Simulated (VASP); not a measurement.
Crystal: CoPtO2.

```xyz
4
Lattice="1.4123 0.8154 5.9394 -1.4123 0.8154 5.9394 0.0000 -1.6307 5.9394" Properties=species:S:1:pos:R:3 pbc="T T T"
Co    0.0000    0.0000    8.9091
Pt    0.0000    0.0000    0.0000
O     0.0000    0.0000   15.8182
O     0.0000    0.0000    2.0000
```

The cell is a database's computed one.

| Item | Value |
| --- | --- |
| Program | VASP 6.6.1 |
| Task | relaxation of cell and atoms |
| Functional | PBEsol |
| Potentials or basis | VASP PAW PBE potentials, release 64 (Co, Pt, O) |
| Cutoff | 600 eV |
| k mesh | 15 × 15 × 15 |
| Occupations | methfessel-paxton, width 0.1 eV |
| Spin | no spin polarisation |

At the start: pressure -4.6 GPa; volume 10.26 Å³/atom.

Question: How do energy, volume and symmetry change on relaxing?

Answer: Over 7 steps the energy falls by 2.6 meV/atom and the volume is 10.08 Å³/atom (-1.7 %); space group R-3m (No. 166, to 0.05 Å).

The path:
```tsv
step	energy change (eV)	largest force (eV/Å)	pressure (GPa)	volume (Å³)
1	0.0000	0.0212	-4.58	41.04
2	0.0149	0.0172	7.76	39.32
3	-0.0103	0.0031	-0.06	40.35
4	-0.0103	0.0024	0.03	40.34
5	-0.0104	0.0382	0.04	40.31
6	-0.0104	0.0313	0.05	40.31
7	-0.0105	0.0001	-0.04	40.32
```

Final structure:
```
CELL_PARAMETERS angstrom
1.40352 0.81032 5.90889
-1.40352 0.81032 5.90889
0.00000 -1.62064 5.90889
ATOMIC_POSITIONS crystal
Co 0.50000 0.50000 0.50000
Pt 0.00000 0.00000 0.00000
O 0.88780 0.88780 0.88780
O 0.11220 0.11220 0.11220
```

Caveat: the PAW data sets were made with another functional, which shifts forces and pressure a little; an odd number of electrons without spin polarisation forces a metal; a magnetic or distorted state may lie lower; the run has no spin polarisation.

Run time: the PBEsol cell relaxation behind this (4 atoms in its input) took 31 min of wall time on 2 MPI ranks of Intel Xeon Platinum 8488C (Sapphire Rapids). Launch command: `mpirun -np 2 vasp_std > vasp.out`. The host was shared, so the time is rough.
